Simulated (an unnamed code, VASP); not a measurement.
## CaS (Oldhamite) in two plane-wave programs

One calculation is typed for both programs; each brings its own data sets and cutoff. How far apart do they land? The cell is the relaxed one of a volume series.

Method: plane waves, with VASP 6.6.1 beside it; single point at PBEsol, in the unnamed code.

## Step 1: The structure

It takes space group Fm-3m (No. 225, cubic). Conventional cell: a = 5.639 Å, b = 5.639 Å, c = 5.639 Å, α = 90.00°, β = 90.00°, γ = 90.00°. Nearest to Ca lie 6 S at 2.82 Å. Nearest to S lie 6 Ca at 2.82 Å. Farther neighbours and most contacts between anions are not listed.

## Step 2: unnamed code: single point, PBEsol

The unnamed code runs on its default PAW (the set named soft_2) files.

A single point gives forces, pressure and levels at one fixed geometry, so differences don't come from the geometry; what else differs is listed under the comparison.

The input, input.yaml:

```yaml
crystal:
  lattice:
    - [0.0, 2.81970331, 2.81970331]
    - [2.81970331, 0.0, 2.81970331]
    - [2.81970331, 2.81970331, 0.0]
  atoms:
    - { symbol: Ca, position: [0.0, 0.0, 0.0] }
    - { symbol: S, position: [0.5, 0.5, 0.5] }
hamiltonian:
  xc: pbesol
  pseudopotentials: { kind: paw }
kpoints:
  mp_grid: { grid: [10, 10, 10] }
scf:
  occupations: { method: gaussian, width: 0.05 }
  n_extra_bands: 4
output:
  forces: true
  stress: true
  eigenvalues: true
```

Run with:

```bash
$ dft run input.yaml --threads 2 --pin off --max-ram 4608MiB --backend cpu --events-out ev --progress --plain --runs-dir out
```

Numbers of over 12 decimals in the logs are rounded to 6 here.

The log of the run:

```text
scf.n_extra_bands = 4 over 8 filled bands (N_el = 16.0): the run solves 12 bands
Engine: dft, aarch64-unknown-linux-gnu
Pseudopotentials: kind: paw
Pseudopotential: Ca, paw, valence charge 10, recommended cutoff 420 eV (normal), Ca.paw
Pseudopotential: S, paw, valence charge 6, recommended cutoff 420 eV (normal), S.paw
Functional definition: PBEsol
  exchange = pbesol_x
  correlation = pbesol_c
Crystal: 2 atoms, lattice volume = 44.837 Å³
Basis set: ecut = 420 eV, 893 PW (Γ), exchange–correlation on 54×54×54 points (8 copies of the dense FFT grid, shifted against one another)
Bands: 12, of which v1, the nominal top of the filled ones, is band 8 counted from 1 (7 counted from 0)
Symmetry: 48 space group operations
Space group: Fm-3m (ITA 225), of the structure as read, at distance tolerance 3.6e-5 Å
k-points: 47 of 1000
Non-local potential: Ca, projectors of the file, l = 0: 3, l = 1: 2, l = 2: 2
Non-local potential: S, projectors of the file, l = 0: 2, l = 1: 2, l = 2: 2
PAW form: soft (Blöchl's): semilocal exchange-correlation on the pseudo side does not see the compensation charge
PAW frozen core: Ca, regenerated for the run's functional, and the local potential with it (the file was generated under x = pbe(κ = 0.804, μ = 0.219515), c = pbe(β = 0.066725))
PAW frozen core: S, regenerated for the run's functional, and the local potential with it (the file was generated under x = pbe(κ = 0.804, μ = 0.219515), c = pbe(β = 0.066725))
PAW one-centre angular grid: Ca, 110 points (default); XC on 64 Gauss nodes
PAW one-centre angular grid: S, 110 points (default); XC on 64 Gauss nodes
Initial density: superposition of atomic densities (neutral atoms: chi_scale 0, normalization atom), corrected by the library's trained network
Initial wavefunctions: pseudopotential atomic-orbital guess
Functional: x = pbesol(κ = 0.804, μ = 0.123457), c = pbesol(β = 0.046)
SCF iter   1: F=—  HF=-2683.058201 eV  |F-HF|=—  |Δ(HF+E_count)|=         —  Δρ=4.16e-3  dr2=1.23e-2  ethr=1.77e-3  ⟨swp⟩=6.7  Hψ=3925  notcnv=0
preconditioner: auto → none  [insulator: Δε(μ)=2.081 eV  Ē_g=16.240 eV  σ=0.050 eV  W_gap=1.00  n_scr=14 (ndim 8)  ℏωp=20.7 eV  f_vac=0.000  D(μ)=0.00/eV (n_scr^D=0)  ε∞_Penn≈2.6]
SCF iter   2: F=—  HF=-2683.053813 eV  |F-HF|=—  |Δ(HF+E_count)|=   4.39e-3  Δρ=1.21e-3  dr2=4.14e-4  ethr=7.71e-5  ⟨swp⟩=2.1  Hψ=1252  notcnv=0
SCF iter   3: F=—  HF=-2683.053772 eV  |F-HF|=—  |Δ(HF+E_count)|=   4.08e-5  Δρ=5.02e-4  dr2=8.20e-5  ethr=2.59e-6  ⟨swp⟩=2.0  Hψ=883  notcnv=0
SCF iter   4: F=—  HF=-2683.053801 eV  |F-HF|=—  |Δ(HF+E_count)|=   2.98e-5  Δρ=1.32e-4  dr2=3.99e-6  ethr=5.13e-7  ⟨swp⟩=2.0  Hψ=695  notcnv=0
iter 5 did not close the SCF: its close was put off for the readings that it lacked (scf_convergence_deferred on its scf_iter line)
SCF iter   5: F=-2683.053803 eV  HF=-2683.053803 eV  |F-HF|=2.59e-8  |Δ(HF+E_count)|=   1.06e-6  Δρ=9.60e-6  dr2=4.79e-8  ethr=2.49e-8  ⟨swp⟩=2.0  Hψ=746  notcnv=0
SCF iter   6: F=-2683.053803 eV  HF=-2683.053803 eV  |F-HF|=7.71e-10  |Δ(HF+E_count)|=  8.49e-10  Δρ=2.05e-6  dr2=1.61e-9  ethr=2.99e-10  ⟨swp⟩=2.5  Hψ=1973  notcnv=0
SCF 1 converged in 6 iterations: F = -2683.053803 eV  dr2 = 1.61e-9
  greatest PAW one-centre occupation: 0.995 electrons in one spin orbital (limit 2), on the Ca atom at site 0 (counted from 0), in its partial waves of l = 0
SCF converged after 6 iterations
Free energy (F): -2683.053803 eV
Harris-Foulkes:  -2683.053803 eV  (|F-HF|=7.71e-10)
Internal energy: -2683.053803 eV  (E = F + TS)
E sigma→0 (E₀):  -2683.053803 eV
Fermi energy:    7.279126 eV
--- Per-component energies (eV) ---
  E_band       = -129.771513
  E_kinetic    = 386.457982
  E_local      = -810.613822  (includes V_loc(G=0)·N_el)
  E_nonlocal   = 92.920217
  E_hartree    = 265.482109
  E_xc         = -233.439239
  E_vxc        = -259.671310  (∫ρ·V_xc dr)
  E_paw        = -1421.016276  (= ΣΔE_a)
  E_vpaw       = -69.828868  (= ΣTr[D̂ρ^β])
  E_aug_tail   = -0.000005  (compensation charges beyond the density's cutoff)
  E_ewald      = -963.025512
  E_core_change = 0.180744  (= ΣΔE_core)
  E_smearing   = -0.000000  (= −TS)
  E_closure    = -0.000000  (closes the sum)
  Σ components = -2683.053803   (vs F -2683.053803, Δ=0.00e0)
--- Forces (eV/Å), atoms counted from 1 ---
  atom   1  Ca    -0.00000000    -0.00000000    -0.00000000
  atom   2  S      0.00000000    -0.00000000     0.00000000
  max |Σ_I F_I| component: 3.62e-30 eV/Å
--- Stress (GPa, compression-positive) ---
       -0.206505       0.000000       0.000000
        0.000000      -0.206505      -0.000000
       -0.000000       0.000000      -0.206505
  P = ⅓ Tr σ = -0.2065 GPa (-2.065 kbar)
--- Band table (eV; the first three rows and the last of 47) ---
  k-point 0: bands = [... 4 lower, -5.2274, 6.1956, 6.1956, 6.1956, 10.2729, 10.2729, 10.2729, 10.3542]
  k-point 1: bands = [... 4 lower, -5.1509, 5.7173, 6.0326, 6.0326, 10.2726, 10.4316, 10.4316, 10.8898]
  k-point 2: bands = [... 4 lower, -4.9434, 4.7593, 5.6703, 5.6703, 10.3117, 10.8447, 10.8447, 11.9519]
  k-point 46: bands = [... 4 lower, -4.4388, 4.1339, 4.5440, 4.6264, 10.2312, 11.6940, 12.1752, 12.7647]
```

Run time: 1.5 s. Hardware: 2 threads of Arm Neoverse N1, shared host; peak memory 0.29 GiB.

The run ends at a pressure of -0.21 GPa.

## Step 3: VASP: single point, PBEsol

The same cell, functional, mesh and smearing now go to VASP, with its own data sets and cutoff.

Lines of VASP's logs that name or quote its potential files are left out.

The input asks for a relaxation, which ended at its first step since no free force or stress exceeded the threshold; so it serves as a single point.

The input, INCAR:

```
SYSTEM = CaS
PREC = Accurate
ENCUT = 400
EDIFF = 1E-08
NELM = 100
ISMEAR = 0
SIGMA = 0.05
LREAL = .FALSE.
ALGO = Normal
GGA = PS
NBANDS = 14
LORBIT = 11
LWAVE = .FALSE.
LCHARG = .FALSE.
KPAR = 12
IBRION = 2
NSW = 30
ISIF = 4
EDIFFG = -0.002
```

The input, POSCAR:

```
CaS
1.0
    0.0000000000      2.8197033113      2.8197033113
    2.8197033113      0.0000000000      2.8197033113
    2.8197033113      2.8197033113      0.0000000000
Ca S
1 1
Direct
    0.0000000000      0.0000000000      0.0000000000
    0.5000000000      0.5000000000      0.5000000000
```

The input, KPOINTS:

```
Automatic mesh
0
Gamma
10 10 10
0 0 0
```

PAW data sets: Ca_sv and S (PBE family, release 64).

Run with:

```bash
$ mpirun -np 12 vasp_std
```

The log of the run:

```text
[banner, memory and clock lines left out]
running   12 mpi-ranks, on    1 nodes
 distrk:  each k-point on    1 cores,   12 groups
 distr:  one band on    1 cores,    1 groups

 POSCAR found type information on POSCAR CaS
 POSCAR found :  2 types and       2 ions
|                                                                             |
|           W    W    AA    RRRRR   N    N  II  N    N   GGGG   !!!           |
|           W    W   A  A   R    R  NN   N  II  NN   N  G    G  !!!           |
|           W    W  A    A  R    R  N N  N  II  N N  N  G       !!!           |
|           W WW W  AAAAAA  RRRRR   N  N N  II  N  N N  G  GGG   !            |
|           WW  WW  A    A  R   R   N   NN  II  N   NN  G    G                |
|           W    W  A    A  R    R  N    N  II  N    N   GGGG   !!!           |
|                                                                             |
|     For optimal performance we recommend to set                             |
|       NCORE = 2 up to number-of-cores-per-socket                            |
|     NCORE specifies how many cores store one orbital (NPAR=cpu/NCORE).      |
|     This setting can greatly improve the performance of VASP for DFT.       |
|     The default, NCORE=1 might be grossly inefficient on modern             |
|     multi-core architectures or massively parallel machines. Do your        |
|     Unfortunately you need to use the default for GW and RPA                |
|     calculations (for HF NCORE is supported but not extensively tested      |
|     yet).                                                                   |
|                                                                             |

|                                                                             |
|               ----> ADVICE to this user running VASP <----                  |
|                                                                             |
|     You enforced a specific xc type in the INCAR file but a different       |
|     [... a line on the potential file left out ...]
|     I HOPE YOU KNOW WHAT YOU ARE DOING!                                     |
|                                                                             |

 LDA part: xc-table for (Slater+PW92), standard interpolation
 POSCAR, INCAR and KPOINTS ok, starting setup
 FFT: planning ... GRIDC
 FFT: planning ... GRID_SOFT
 FFT: planning ... GRID
 WAVECAR not read
 entering main loop
       N       E                     dE             d eps       ncg     rms          rms(c)
DAV:   1     0.932749953488E+02    0.93275E+02   -0.66614E+03  1324   0.881E+02
DAV:   2    -0.701858367266E+01   -0.10029E+03   -0.95451E+02  1574   0.238E+02
DAV:   3    -0.109549278937E+02   -0.39363E+01   -0.39018E+01  1750   0.458E+01
DAV:   4    -0.111412324519E+02   -0.18630E+00   -0.18619E+00  1924   0.872E+00
DAV:   5    -0.111429358675E+02   -0.17034E-02   -0.17033E-02  1746   0.896E-01    0.489E+00
DAV:   6    -0.109292301706E+02    0.21371E+00   -0.37443E-01  1562   0.325E+00    0.316E+00
DAV:   7    -0.109140542030E+02    0.15176E-01   -0.93237E-02  1832   0.197E+00    0.146E+00
DAV:   8    -0.109152617991E+02   -0.12076E-02   -0.12566E-02  1574   0.992E-01    0.156E-01
DAV:   9    -0.109151296517E+02    0.13215E-03   -0.85187E-04  1706   0.264E-01    0.715E-02
DAV:  10    -0.109152430923E+02   -0.11344E-03   -0.16741E-04  1886   0.959E-02    0.166E-02
DAV:  11    -0.109152532082E+02   -0.10116E-04   -0.27451E-05  1520   0.540E-02    0.116E-02
DAV:  12    -0.109152531486E+02    0.59579E-07   -0.14589E-06  1886   0.825E-03    0.412E-03
DAV:  13    -0.109152530245E+02    0.12407E-06   -0.25853E-07  1608   0.404E-03    0.117E-03
DAV:  14    -0.109152529982E+02    0.26294E-07   -0.41224E-09   992   0.569E-04    0.640E-04
DAV:  15    -0.109152530116E+02   -0.13420E-07   -0.33335E-09   760   0.486E-04    0.207E-04
DAV:  16    -0.109152530158E+02   -0.41684E-08   -0.49438E-10   760   0.183E-04
   1 F= -.10915253E+02 E0= -.10915253E+02  d E =-.109153E+02
 curvature:   0.00 expect dE= 0.000E+00 dE for cont linesearch  0.000E+00
 trial: gam= 0.00000 g(F)=  0.633E-61 g(S)=  0.112E-32 ort = 0.000E+00 (trialstep = 0.100E+01)
 search vector abs. value=  0.100E-09
 reached required accuracy - stopping structural energy minimisation
```

Hardware: 12 MPI ranks of Intel Xeon 6975P-C (Granite Rapids), shared host.

Parts of OUTCAR (step 3):

```text
ion  position               nearest neighbor table
   1  0.000  0.000  0.000-   2 2.82   2 2.82   2 2.82   2 2.82   2 2.82   2 2.82
   2  0.500  0.500  0.500-   1 2.82   1 2.82   1 2.82   1 2.82   1 2.82   1 2.82

  LATTYP: Found a face centered cubic cell.
 ALAT       =     5.6394066226

 Subroutine GETGRP returns: Found 48 space group operations
 (whereof 48 operations were pure point group operations)

The static configuration has the point symmetry O_h .

 Found     47 irreducible k-points:

   k-points           NKPTS =     47   k-points in BZ     NKDIM =     47   number of bands    NBANDS=     14

   dimension x,y,z NGX =    28 NGY =   28 NGZ =   28
   dimension x,y,z NGXF=    56 NGYF=   56 NGZF=   56

   ENCUT  =  400.0 eV  29.40 Ry    5.42 a.u.   6.50  6.50  6.50*2*pi/ulx,y,z

   NELECT =      16.0000    total number of electrons

 k-points in reciprocal lattice and weights: Automatic mesh
   0.00000000  0.00000000  0.00000000       0.001
   0.10000000  0.00000000  0.00000000       0.008
   0.20000000  0.00000000  0.00000000       0.008
   0.30000000  0.00000000  0.00000000       0.008
   0.40000000  0.00000000  0.00000000       0.008
   0.50000000  0.00000000  0.00000000       0.004
   0.10000000  0.10000000  0.00000000       0.006
   0.20000000  0.10000000  0.00000000       0.024
   0.30000000  0.10000000  0.00000000       0.024
[...]
-0.30000000  0.40000000  0.20000000       0.024
  -0.30000000  0.50000000  0.20000000       0.012

 average (electrostatic) potential at core
       1 -44.8088       2 -86.7164

 E-fermi :   3.1468

 k-point     1 :       0.0000    0.0000    0.0000
  band No.  band energies     occupation
    ...
      4     -17.0995      2.00000
      5      -8.5682      2.00000
      6       2.8621      2.00000
      7       2.8621      2.00000
      8       2.8621      2.00000
      9       6.9386      0.00000
     10       6.9386      0.00000
     11       6.9386      0.00000
     12       7.0143      0.00000
     13       7.5944      0.00000
    ...

 k-point     2 :       0.1000    0.0000    0.0000
  band No.  band energies     occupation
    ...
      4     -17.1010      2.00000
      5      -8.4911      2.00000
      6       2.3824      2.00000
      7       2.6979      2.00000
      8       2.6979      2.00000
      9       6.9382      0.00000
     10       7.0980      0.00000
     11       7.0980      0.00000
     12       7.5513      0.00000
     13       7.8777      0.00000
    ...

 k-point     3 :       0.2000    0.0000    0.0000
  band No.  band energies     occupation
    ...
      4     -17.1048      2.00000
      5      -8.2823      2.00000
      6       1.4222      2.00000
      7       2.3332      2.00000
      8       2.3332      2.00000
      9       6.9783      0.00000
     10       7.5124      0.00000
     11       7.5124      0.00000
     12       8.6295      0.00000
     13       8.6295      0.00000
    ...

  Total        0.0016152      0.0016152      0.0016152      0.0000000     -0.0000000      0.0000000
  in kB        0.0577154      0.0577154      0.0577154      0.0000000     -0.0000000      0.0000000
  external PRESSURE =       0.0577154 kB  Pullay stress =       0.0000000 kB

  energy-cutoff  :      400.00
  volume of cell :       44.84
      direct lattice vectors                 reciprocal lattice vectors
     0.000000000  2.819703311  2.819703311    -0.177323621  0.177323621  0.177323621
     2.819703311  0.000000000  2.819703311     0.177323621 -0.177323621  0.177323621
     2.819703311  2.819703311  0.000000000     0.177323621  0.177323621 -0.177323621

 POSITION                                       TOTAL-FORCE (eV/Angst)
 -----------------------------------------------------------------------------------
      0.00000      0.00000      0.00000         0.000000      0.000000      0.000000
      2.81970      2.81970      2.81970         0.000000     -0.000000     -0.000000
 -----------------------------------------------------------------------------------
    total drift:                                0.000000      0.000000      0.000000

  FREE ENERGIE OF THE ION-ELECTRON SYSTEM (eV)
  ---------------------------------------------------
  free  energy   TOTEN  =       -10.9152530158 eV

  energy  without entropy=      -10.9152530158  energy(sigma->0) =      -10.91525302

 reached required accuracy - stopping structural energy minimisation

 total charge
# of ion       s       p       d       tot
------------------------------------------
    1        2.034   5.857   0.257   8.149
    2        1.309   2.457   0.000   3.767
--------------------------------------------------
tot          3.344   8.315   0.257  11.916

[... 3 further parts left out ...]
```

## Step 4: Comparison

Known differences besides the potentials themselves: the cutoff is 420 eV in the unnamed code and 400 eV in VASP; the unnamed code makes its cores anew for this functional, VASP keeps those of its PBE data sets; VASP leaves aspherical gradient terms in its spheres out (LASPH is not set), the unnamed code keeps them. Total energies have different zeros and are not compared.

Compared:

```
              quantity  unnamed  VASP  difference
        pressure (GPa)   -0.21   0.01       -0.21
gap on the k mesh (eV)   2.167  2.161      +0.007
```

A gap on the mesh is an upper bound, since the band edges may lie between its points.

## Step 5: VASP: single point, PBEsol, volume scaled by 1.02

With cell and atoms fixed, the geometry can't cause a difference; cores, projectors, grids and the points listed under the comparison can. The cell compared in this pair holds 45.73 Å³, against 44.84 Å³ for the pair before.

The input asks for a relaxation, which ended at its first step since no free force or stress exceeded the threshold; so it serves as a single point.

INCAR is that of step 3.

The input, POSCAR:

```
CaS
1.0
    0.0000000000      2.8383773874      2.8383773874
    2.8383773874      0.0000000000      2.8383773874
    2.8383773874      2.8383773874      0.0000000000
Ca S
1 1
Direct
    0.0000000000      0.0000000000      0.0000000000
    0.5000000000      0.5000000000      0.5000000000
```

KPOINTS is that of step 3.

Run with:

```bash
$ mpirun -np 12 vasp_std
```

The log of the run:

```text
[banner, memory and clock lines left out]
running   12 mpi-ranks, on    1 nodes
[...]
[... a notice as in an earlier step ...]

 [... a notice as in an earlier step ...]

 LDA part: xc-table for (Slater+PW92), standard interpolation
 POSCAR, INCAR and KPOINTS ok, starting setup
[...]
entering main loop
       N       E                     dE             d eps       ncg     rms          rms(c)
DAV:   1     0.950917950931E+02    0.95092E+02   -0.66516E+03  1316   0.883E+02
DAV:   2    -0.680536728577E+01   -0.10190E+03   -0.96366E+02  1586   0.237E+02
DAV:   3    -0.109511682850E+02   -0.41458E+01   -0.41068E+01  1804   0.469E+01
DAV:   4    -0.111405621861E+02   -0.18939E+00   -0.18924E+00  1874   0.892E+00
[...]
DAV:  14    -0.109122317621E+02    0.30474E-07   -0.42876E-09  1054   0.582E-04    0.607E-04
DAV:  15    -0.109122317778E+02   -0.15702E-07   -0.32440E-09   778   0.480E-04    0.111E-04
DAV:  16    -0.109122317809E+02   -0.31243E-08   -0.56381E-10   742   0.188E-04
   1 F= -.10912232E+02 E0= -.10912232E+02  d E =-.109122E+02
[...]
reached required accuracy - stopping structural energy minimisation
```

From OUTCAR (step 5):

```text
  Total       -0.3323561     -0.3323561     -0.3323561      0.0000000      0.0000000      0.0000000
  in kB      -11.6432402    -11.6432402    -11.6432402      0.0000000      0.0000000      0.0000000
  external PRESSURE =     -11.6432402 kB  Pullay stress =       0.0000000 kB

 POSITION                                       TOTAL-FORCE (eV/Angst)
 -----------------------------------------------------------------------------------
      0.00000      0.00000      0.00000         0.000000      0.000000      0.000000
      2.83838      2.83838      2.83838        -0.000000      0.000000     -0.000000
 -----------------------------------------------------------------------------------
    total drift:                                0.000000      0.000000      0.000000

  FREE ENERGIE OF THE ION-ELECTRON SYSTEM (eV)
  ---------------------------------------------------
  free  energy   TOTEN  =       -10.9122317809 eV

  energy  without entropy=      -10.9122317809  energy(sigma->0) =      -10.91223178

[... 2 parts as in an earlier step ...]

[... 2 further parts left out ...]
[key lines of the parts left out:]
E-fermi :   3.0724
```

[end of part 1 of 2]

[Lines on the potential files, build, host, timing and source positions are cut from VASP's logs without a mark.]

[Logs are printed without paths, hosts, clocks, repeated set-up lines and the standing remarks that a program may print on its own settings, such as how far it seeks lower states.]

[Hosts, paths, dates, database ids (printed as entryN), source tags and the programs' standing remarks are cut or masked in the printed files.]
